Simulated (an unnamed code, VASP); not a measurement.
## MgAu in two plane-wave programs

Aim: how closely do two programs agree when they are given the same cell, functional and k mesh? The cell is taken from a series of runs on this material, whose earlier steps may have relaxed, scaled, displaced or heated it; both programs get it as it stands.

Program: the unnamed code. Level of theory: plane waves, with VASP 6.6.1 beside it; PBE. Results are calculated unless marked as measured.

## 1. The structure

Symmetry: Pm-3m, No. 221, cubic system. The conventional cell has a = 3.259 Å, b = 3.259 Å, c = 3.259 Å, α = 90.00°, β = 90.00°, γ = 90.00°. Nearest to Mg lie 8 Au at 2.82 Å. Nearest to Au lie 8 Mg at 2.82 Å. Farther neighbours are not listed.

## 2. The unnamed code: relaxation of cell and atoms, PBE

The unnamed code runs on its default PAW (the set named soft_2) files.

The relaxed volume is the usual yardstick between codes: in a stiff, nearly cubic crystal its relative difference is about their pressure difference at one cell divided by the bulk modulus.

File input.yaml:

```yaml
crystal:
  lattice:
    - [3.259, 0.0, 0.0]
    - [0.0, 3.259, 0.0]
    - [0.0, 0.0, 3.259]
  atoms:
    - { symbol: Mg, position: [0.5, 0.5, 0.5] }
    - { symbol: Au, position: [0.0, 0.0, 0.0] }
kpoints:
  mp_grid: { grid: [12, 12, 12] }
hamiltonian:
  xc: pbe
scf:
  occupations: { method: gaussian, width: 0.1 }
output:
  forces: true
  stress: true
  eigenvalues: true
relax:
  adjacent_minimum: "off"
  f_tol: 0.005
  max_steps: 60
  cell: { stress_tol: 0.03 }
```

The run is started by

```console
dft run input.yaml --threads 4 --pin off --max-ram 8192MiB --backend cpu --events-out ev --progress --plain --runs-dir out
```

Numbers of over 12 decimals in the logs are rounded to 6 here.

Log:

```text
Engine: dft, aarch64-unknown-linux-gnu
Pseudopotentials: kind: paw
Pseudopotential: Mg, paw, valence charge 10, recommended cutoff 420 eV (normal), Mg.paw
Pseudopotential: Au, paw, valence charge 19, recommended cutoff 420 eV (normal), Au.paw
Functional definition: PBE
  parameter kappa = 0.804
  parameter beta = 0.066725
  exchange = pbe_x(kappa = kappa, mu = beta*pi^2/3)
  correlation = pbe_c(beta = beta)
Crystal: 2 atoms, lattice volume = 34.614 Å³
Basis set: ecut = 420 eV, 691 PW (Γ), exchange–correlation on 48×48×48 points (8 copies of the dense FFT grid, shifted against one another)
Bands: 19, of which v1, the nominal top of the filled ones, is band 15 counted from 1 (14 counted from 0)
Symmetry: 48 space group operations
Space group: Pm-3m (ITA 221), of the structure as read, at distance tolerance 3.3e-5 Å
k-points: 84 of 1728
Non-local potential: Mg, projectors of the file, l = 0: 3, l = 1: 2, l = 2: 1
Non-local potential: Au, projectors of the file, l = 0: 3, l = 1: 2, l = 2: 2, l = 3: 1
PAW form: soft (Blöchl's): semilocal exchange-correlation on the pseudo side does not see the compensation charge
PAW one-centre angular grid: Mg, 110 points (default); XC on 64 Gauss nodes
PAW one-centre angular grid: Au, 590 points (default); XC on 64 Gauss nodes
Initial density: superposition of atomic densities (neutral atoms: chi_scale 0, normalization atom), corrected by the library's trained network
Initial wavefunctions: pseudopotential atomic-orbital guess
Functional: x = pbe(κ = 0.804, μ = 0.219515), c = pbe(β = 0.066725)
SCF iter   1: F=—  HF=-15074.333120 eV  |F-HF|=—  |Δ(HF+E_count)|=         —  Δρ=1.15e-3  dr2=6.05e-4  ethr=1.77e-3  ⟨swp⟩=4.9  Hψ=6730  notcnv=0
preconditioner: auto → none  [metal: Δε(μ)=0.056 eV  Ē_g=10.941 eV  σ=0.100 eV  W_gap=0.30  n_scr=6 (ndim 8)  ℏωp=22.8 eV  f_vac=0.000  D(μ)=0.70/eV (n_scr^D=0)  sad-step TF]
SCF iter   2: F=—  HF=-15074.334178 eV  |F-HF|=—  |Δ(HF+E_count)|=   1.06e-3  Δρ=7.19e-4  dr2=2.57e-4  ethr=2.09e-6  ⟨swp⟩=2.4  Hψ=3154  notcnv=0
SCF iter   3: F=—  HF=-15074.334143 eV  |F-HF|=—  |Δ(HF+E_count)|=   3.51e-5  Δρ=1.46e-4  dr2=1.12e-5  ethr=8.88e-7  ⟨swp⟩=2.1  Hψ=1864  notcnv=0
SCF iter   4: F=—  HF=-15074.334101 eV  |F-HF|=—  |Δ(HF+E_count)|=   4.18e-5  Δρ=9.83e-5  dr2=3.78e-6  ethr=3.88e-8  ⟨swp⟩=2.0  Hψ=2129  notcnv=0
iter 5 did not close the SCF: its close was put off for the readings that it lacked (scf_convergence_deferred on its scf_iter line)
SCF iter   5: F=-15074.334100 eV  HF=-15074.334100 eV  |F-HF|=5.56e-8  |Δ(HF+E_count)|=   7.21e-7  Δρ=1.64e-5  dr2=8.23e-8  ethr=1.30e-8  ⟨swp⟩=2.0  Hψ=1972  notcnv=0
SCF iter   6: F=-15074.334100 eV  HF=-15074.334100 eV  |F-HF|=2.20e-9  |Δ(HF+E_count)|=   6.88e-9  Δρ=2.81e-6  dr2=3.01e-9  ethr=2.84e-10  ⟨swp⟩=3.6  Hψ=6296  notcnv=0
SCF 1 converged in 6 iterations: F = -15074.334100 eV  dr2 = 3.01e-9
  greatest PAW one-centre occupation: 1.000 electrons in one spin orbital (limit 2), on the Au atom at site 1 (counted from 0), in its partial waves of l = 0
relax step   1: F+E_penalty+E_count = -15074.33410039 eV  Δ(F+E_penalty+E_count) = +0.000e0 eV  max|allowed force component| = 2.564e-30 eV/Å  Δτ_max = 0.0000 Å  P = +3.905 GPa  Ω = 34.614 Å³  (6 SCF iters, dr2 threshold 1.00e-7 eV, accepted)
[...]
relax step   2: F+E_penalty+E_count = -15074.34521380 eV  Δ(F+E_penalty+E_count) = -1.111e-2 eV  max|allowed force component| = 2.445e-29 eV/Å  Δτ_max = 0.0000 Å  P = -2.032 GPa  Ω = 37.139 Å³  energy of the carried Pulay correction = -5.130e-4 eV  (6 SCF iters, dr2 threshold 2.00e-7 eV, accepted)
[...]
relax step   3: F+E_penalty+E_count = -15074.35174414 eV  Δ(F+E_penalty+E_count) = -6.530e-3 eV  max|allowed force component| = 9.572e-29 eV/Å  Δτ_max = 0.0000 Å  P = -0.174 GPa  Ω = 36.234 Å³  energy of the carried Pulay correction = -3.334e-4 eV  (5 SCF iters, dr2 threshold 2.00e-7 eV, accepted)
[...]
relax step   4: F+E_penalty+E_count = -15074.35180306 eV  Δ(F+E_penalty+E_count) = -5.892e-5 eV  max|allowed force component| = 1.157e-29 eV/Å  Δτ_max = 0.0000 Å  P = +0.009 GPa  Ω = 36.152 Å³  energy of the carried Pulay correction = -3.169e-4 eV  (4 SCF iters, dr2 threshold 7.54e-8 eV, accepted)
[...]
relax step   5: F+E_penalty+E_count = -15074.35209778 eV  Δ(F+E_penalty+E_count) = -2.947e-4 eV  max|allowed force component| = 1.867e-29 eV/Å  Δτ_max = 0.0000 Å  P = +0.005 GPa  Ω = 36.152 Å³  stress off target by 4.79e-3 GPa  SCF on the basis re-selected at this cell (its energy is not comparable with the rows above)  (6 SCF iters)
basis re-selected at this cell: Δ(F+E_penalty+E_count) = -2.947e-4 eV, ΔP = -0.004 GPa vs the last step (what re-selecting the basis moved, of the pressure what is left beyond the Pulay correction that the steps carried, after the strain that the cell walked since its last selection, with what the two solves' SCF thresholds leave and, on support functions, any second-order correction that the steps lacked; it is no m [...]
SCF converged after 6 iterations
Free energy (F): -15074.352098 eV
Harris-Foulkes:  -15074.352098 eV  (|F-HF|=3.64e-12)
Internal energy: -15074.348625 eV  (E = F + TS)
E sigma→0 (E₀):  -15074.350361 eV
Entropy (-TS):   -0.003473 eV (-1.736 meV/atom)
Fermi energy:    13.553551 eV
--- Per-component energies (eV) ---
  E_band       = -627.171525
  E_kinetic    = 681.132622
  E_local      = -3536.764880  (includes V_loc(G=0)·N_el)
  E_nonlocal   = 167.114972
  E_hartree    = 1382.036507
  E_xc         = -258.093538
  E_vxc        = -314.054451  (∫ρ·V_xc dr)
  E_paw        = -9998.173706  (= ΣΔE_a)
  E_vpaw       = -388.674203  (= ΣTr[D̂ρ^β])
  E_aug_tail   = 0.001401  (compensation charges beyond the density's cutoff)
  E_ewald      = -3511.602003
  E_smearing   = -0.003473  (= −TS)
  E_closure    = -0.000000  (closes the sum)
  Σ components = -15074.352098   (vs F -15074.352098, Δ=0.00e0)
--- Forces (eV/Å), atoms counted from 1 ---
  atom   1  Mg     0.00000000     0.00000000    -0.00000000
  atom   2  Au    -0.00000000     0.00000000    -0.00000000
  max |Σ_I F_I| component: 3.84e-29 eV/Å
--- Stress (GPa, compression-positive) ---
        0.004787       0.000000       0.000000
        0.000000       0.004787       0.000000
        0.000000       0.000000       0.004787
  P = ⅓ Tr σ = 0.0048 GPa (0.048 kbar)
--- Band table (eV; the first three rows and the last of 84) ---
  k-point 0: bands = [... 11 lower, 9.6614, 9.6614, 9.6614, 18.8994, 18.8994, 18.8994, 22.3188, 22.3188]
  k-point 1: bands = [... 11 lower, 9.6126, 9.6126, 9.6668, 17.9535, 19.0465, 19.0465, 22.2332, 22.7182]
  k-point 2: bands = [... 11 lower, 9.4839, 9.4839, 9.6816, 16.2764, 19.4658, 19.4658, 22.0001, 22.9988]
  k-point 83: bands = [... 11 lower, 10.3796, 10.3796, 15.6242, 15.6242, 15.6242, 15.9531, 18.1867, 19.4281]
--- Relaxed structure (4 steps of the walk, 4 accepted, 1 SCFs on fresh bases) ---
  F+E_penalty+E_count = -15074.35209778 eV   max|allowed force component| = 1.867e-29 eV/Å   (the final SCF, on the basis selected at the relaxed cell)
  cell:  # Å, volume = 36.1522 Å³
    - [3.306573, 0, 0]
    - [0, 3.306573, 0]
    - [0, 0, 3.306573]
  atoms:
    - { symbol: Mg, position: [0.500000, 0.500000, 0.500000] }
    - { symbol: Au, position: [0, 0, 0] }
```

It took 4.7 s on 4 threads of Arm Neoverse V1, shared host; peak memory 0.36 GiB.

Reading the cycles: dr2 is the Hartree energy of the density residual (eV), the measure of convergence; HF is the Harris–Foulkes estimate of the energy, which meets the free energy F at convergence.

## 3. VASP: relaxation of cell and atoms, PBE

The same cell, functional, mesh and smearing now go to VASP, with its own data sets.

Lines of VASP's logs that name or quote its potential files are left out.

File INCAR:

```
SYSTEM = MgAu
  ALGO = Normal
  EDIFF = 1E-6
  EDIFFG = -0.005
  ENCUT = 600
  GGA = PE
  IBRION = 2
  ISIF = 3
  ISMEAR = 0
  LASPH = .True.
  LCHARG = .False.
  LREAL = .False.
  LWAVE = .False.
  NELM = 60
  NSW = 80
  PREC = Accurate
  SIGMA = 0.1
```

File POSCAR:

```
MgAu
1.0
    3.2590000000      0.0000000000      0.0000000000
    0.0000000000      3.2590000000      0.0000000000
    0.0000000000      0.0000000000      3.2590000000
Mg Au
1 1
Direct
    0.5000000000      0.5000000000      0.5000000000
    0.0000000000      0.0000000000      0.0000000000
```

File KPOINTS:

```
k-points
0
Gamma
  12 12 12
  0 0 0
```

Potentials, in the order of the species: Mg and Au (PBE family, release 64).

The run is started by

```console
mpirun -np 1 vasp_std > vasp.out
```

Log:

```text
[banner, memory and clock lines left out]
POSCAR found type information on POSCAR MgAu
 POSCAR found :  2 types and       2 ions
 LDA part: xc-table for (Slater+PW92), standard interpolation
 POSCAR, INCAR and KPOINTS ok, starting setup
 FFT: planning ... GRIDC
 FFT: planning ... GRID_SOFT
 FFT: planning ... GRID
 WAVECAR not read
 entering main loop
N       E                     dE             d eps       ncg     rms          rms(c)
DAV:   1     0.579370823506E+02    0.57937E+02   -0.64471E+03  1744   0.123E+03
DAV:   2    -0.522349912807E+01   -0.63161E+02   -0.59305E+02  1822   0.208E+02
DAV:   3    -0.650416146877E+01   -0.12807E+01   -0.12759E+01  2010   0.295E+01
DAV:   4    -0.650949836210E+01   -0.53369E-02   -0.53361E-02  1860   0.214E+00
DAV:   5    -0.650953835830E+01   -0.39996E-04   -0.39996E-04  1890   0.200E-01    0.559E+00
DAV:   6    -0.597886548157E+01    0.53067E+00   -0.29367E+00  1766   0.163E+01    0.286E+00
DAV:   7    -0.595763253767E+01    0.21233E-01   -0.25155E-02  1748   0.181E+00    0.160E+00
DAV:   8    -0.594528095354E+01    0.12352E-01   -0.74264E-03  1778   0.739E-01    0.932E-02
DAV:   9    -0.594527142175E+01    0.95318E-05   -0.14587E-04  1896   0.120E-01    0.467E-02
DAV:  10    -0.594527473628E+01   -0.33145E-05   -0.77491E-06  1792   0.349E-02    0.484E-03
DAV:  11    -0.594527448418E+01    0.25209E-06   -0.11462E-07   948   0.353E-03
   1 F= -.59452745E+01 E0= -.59435262E+01  d E =-.594527E+01
       N       E                     dE             d eps       ncg     rms          rms(c)
DAV:   1    -0.647183706200E+01   -0.52656E+00   -0.89474E+00  1738   0.333E+01    0.525E+00
DAV:   2    -0.596563589617E+01    0.50620E+00   -0.22273E+00  1702   0.150E+01    0.179E+00
DAV:   3    -0.596054442738E+01    0.50915E-02   -0.21527E-02  1760   0.141E+00    0.121E+00
DAV:   4    -0.595837116488E+01    0.21733E-02   -0.61537E-03  1736   0.457E-01    0.116E-01
DAV:   5    -0.595835022866E+01    0.20936E-04   -0.27334E-04  1816   0.159E-01    0.486E-02
DAV:   6    -0.595836065521E+01   -0.10427E-04   -0.51291E-05  1744   0.609E-02    0.108E-02
DAV:   7    -0.595836092760E+01   -0.27239E-06   -0.10863E-06   952   0.893E-03
   2 F= -.59583609E+01 E0= -.59567195E+01  d E =-.130864E-01
       N       E                     dE             d eps       ncg     rms          rms(c)
DAV:   1    -0.600492941153E+01   -0.46569E-01   -0.74231E-01  1744   0.945E+00    0.133E+00
DAV:   2    -0.596114751609E+01    0.43782E-01   -0.23586E-01  1714   0.473E+00    0.396E-01
DAV:   3    -0.596082147031E+01    0.32605E-03   -0.14081E-03  1716   0.406E-01    0.230E-01
DAV:   4    -0.596067577553E+01    0.14569E-03   -0.55957E-04  1728   0.126E-01    0.169E-02
DAV:   5    -0.596067729048E+01   -0.15149E-05   -0.11448E-05  1768   0.312E-02    0.131E-02
DAV:   6    -0.596067907434E+01   -0.17839E-05   -0.17814E-06  1072   0.121E-02    0.109E-03
DAV:   7    -0.596067902940E+01    0.44942E-07   -0.10358E-07   848   0.273E-03
   3 F= -.59606790E+01 E0= -.59589500E+01  d E =-.154045E-01
[... lines that VASP prints between these steps are left out, but for these:]
 reached required accuracy - stopping structural energy minimisation
```

From OUTCAR (step 3):

```text
 ion  position               nearest neighbor table
   1  0.500  0.500  0.500-   2 2.82   2 2.82   2 2.82   2 2.82   2 2.82   2 2.82   2 2.82   2 2.82

   2  0.000  0.000  0.000-   1 2.82   1 2.82   1 2.82   1 2.82   1 2.82   1 2.82   1 2.82   1 2.82

----------------------------------------------------------------------------------------

  volume of cell :      34.6141

  direct lattice vectors                    reciprocal lattice vectors
     3.259000000  0.000000000  0.000000000     0.306842590  0.000000000  0.000000000
     0.000000000  3.259000000  0.000000000     0.000000000  0.306842590  0.000000000
     0.000000000  0.000000000  3.259000000     0.000000000  0.000000000  0.306842590

 Following reciprocal coordinates:
            Coordinates               Weight
  0.000000  0.000000  0.000000      1.000000
  0.083333  0.000000  0.000000      6.000000
  0.166667  0.000000  0.000000      6.000000
  0.250000  0.000000  0.000000      6.000000
  0.333333  0.000000  0.000000      6.000000
  0.416667  0.000000  0.000000      6.000000
  0.500000  0.000000  0.000000      3.000000
  0.083333  0.083333  0.000000     12.000000
  0.166667  0.083333  0.000000     24.000000
  0.250000  0.083333  0.000000     24.000000
  0.333333  0.083333  0.000000     24.000000
  0.416667  0.083333  0.000000     24.000000
  0.500000  0.083333  0.000000     12.000000
  0.166667  0.166667  0.000000     12.000000
  0.250000  0.166667  0.000000     24.000000
  0.333333  0.166667  0.000000     24.000000
  0.416667  0.166667  0.000000     24.000000
  0.500000  0.166667  0.000000     12.000000
  0.250000  0.250000  0.000000     12.000000
  0.333333  0.250000  0.000000     24.000000
  0.416667  0.250000  0.000000     24.000000
  0.500000  0.250000  0.000000     12.000000
  0.333333  0.333333  0.000000     12.000000
  0.416667  0.333333  0.000000     24.000000
 [... further k-points ...]
   k-points           NKPTS =     84   k-points in BZ     NKDIM =     84   number of bands    NBANDS=     10
[...]
8      14.0225      0.00000
      9      14.4963      0.00000
     10      14.4963      0.00000

 k-point     7 :       0.5000    0.0000    0.0000
  band No.  band energies     occupation
      1      -0.1630      2.00000
      2       1.1365      2.00000
      3       1.8545      2.00000
      4       1.8545      2.00000
      5       2.3310      2.00000
      6       2.5877      2.00000
      7       3.9151      2.00000
      8      13.9399      0.00000
      9      14.8743      0.00000
     10      14.8743      0.00000

 k-point     8 :       0.0833    0.0833    0.0000
  band No.  band energies     occupation
      1      -2.1689      2.00000
      2       0.9212      2.00000
      3       0.9553      2.00000
      4       2.4052      2.00000
      5       2.4566      2.00000
      6       2.4677      2.00000
      7      10.9400      0.00000
      8      10.9736      0.00000
      9      12.0683      0.00000
     10      15.2609      0.00000

 k-point     9 :       0.1667    0.0833    0.0000
  band No.  band energies     occupation
      1      -1.8549      2.00000
      2       0.9738      2.00000
      3       1.0939      2.00000
      4       2.2710      2.00000
      5       2.3330      2.00000
      6       2.4782      2.00000
      7       9.2696      0.00000
      8      11.3278      0.00000
      9      12.4906      0.00000
     10      15.1249      0.00000

 [... further k-points ...]

------------------------ aborting loop because EDIFF is reached ----------------------------------------

  FORCE on cell =-STRESS in cart. coord.  units (eV):
  Direction    XX          YY          ZZ          XY          YZ          ZX
  --------------------------------------------------------------------------------------
  augment    66.44509    66.44509    66.44509    -0.00000    -0.00000     0.00000
  -------------------------------------------------------------------------------------
  Total        0.0013060      0.0013060      0.0013060      0.0000000      0.0000000     -0.0000000
  in kB        0.0580730      0.0580730      0.0580730      0.0000000      0.0000000     -0.0000000
  external PRESSURE =       0.0580730 kB  Pullay stress =       0.0000000 kB

 VOLUME and BASIS-vectors are now :
 -----------------------------------------------------------------------------
  energy-cutoff  :      600.00
  volume of cell :       36.03
      direct lattice vectors                 reciprocal lattice vectors
     3.302848322 -0.000000000  0.000000000     0.302768975 -0.000000000  0.000000000
     0.000000000  3.302848322 -0.000000000     0.000000000  0.302768975  0.000000000
    -0.000000000 -0.000000000  3.302848322    -0.000000000  0.000000000  0.302768975

 POSITION                                       TOTAL-FORCE (eV/Angst)
 -----------------------------------------------------------------------------------
      1.65142      1.65142      1.65142        -0.000000     -0.000000      0.000000
      0.00000      0.00000      0.00000         0.000000      0.000000      0.000000
 -----------------------------------------------------------------------------------
    total drift:                               -0.000000     -0.000000     -0.000000

  FREE ENERGIE OF THE ION-ELECTRON SYSTEM (eV)
  ---------------------------------------------------
  free  energy   TOTEN  =        -5.9606790294 eV

  energy  without entropy=       -5.9572210250  energy(sigma->0) =       -5.95895003

 reached required accuracy - stopping structural energy minimisation

[... 15 further parts left out ...]
```

CONTCAR:

```
MgAu
   1.00000000000000
     3.3028483215894338   -0.0000000000000000    0.0000000000000000
     0.0000000000000000    3.3028483215894338   -0.0000000000000000
    -0.0000000000000000   -0.0000000000000000    3.3028483215894338
  Mg              Au
     1     1
Direct
     0.5000000000000000    0.5000000000000000    0.5000000000000000
     0.0000000000000000    0.0000000000000000    0.0000000000000000
```

## 4. Differences

Known differences besides the potentials themselves: the data sets hold 29 valence electrons in the unnamed code (on its default PAW (the set named soft_2) files) and 13 in VASP; the cutoff is 420 eV in the unnamed code and 600 eV in VASP; the unnamed code adds a Pulay correction to the stress that steers its cell, VASP none. Total energies have different zeros and are not compared.

Compared:

| quantity | unnamed code | VASP | difference |
| --- | --- | --- | --- |
| volume (Å³) | 36.15 | 36.03 | +0.34 % |
| edge a after relaxation, in the typed setting (Å) | 3.307 | 3.303 | +0.12 % |

## 5. Outcome

| Property | Result |
| --- | --- |
| difference in volume (relaxation of cell and atoms, PBE) | 0.34 % |

What this shows: The difference in volume is 0.34 % (relaxation of cell and atoms, PBE), within the 1.2 % picked in this series as the mark of a large difference, as far as the stopping tolerances let one tell. The data sets hold unlike numbers of valence electrons (29 in the unnamed code and 13 in VASP), so part of the differences may come from the potentials. How closely two codes agree says nothing of how well the functional describes the real material.

[Lines on the potential files, build, host, timing and source positions are cut from VASP's logs without a mark.]

[Logs are printed without paths, hosts, clocks, repeated set-up lines and the standing remarks that a program may print on its own settings, such as how far it seeks lower states.]

[Hosts, paths, dates, database ids (printed as entryN), source tags and the programs' standing remarks are cut or masked in the printed files.]

[VASP runs that did not converge can be left out without a line of their own.]
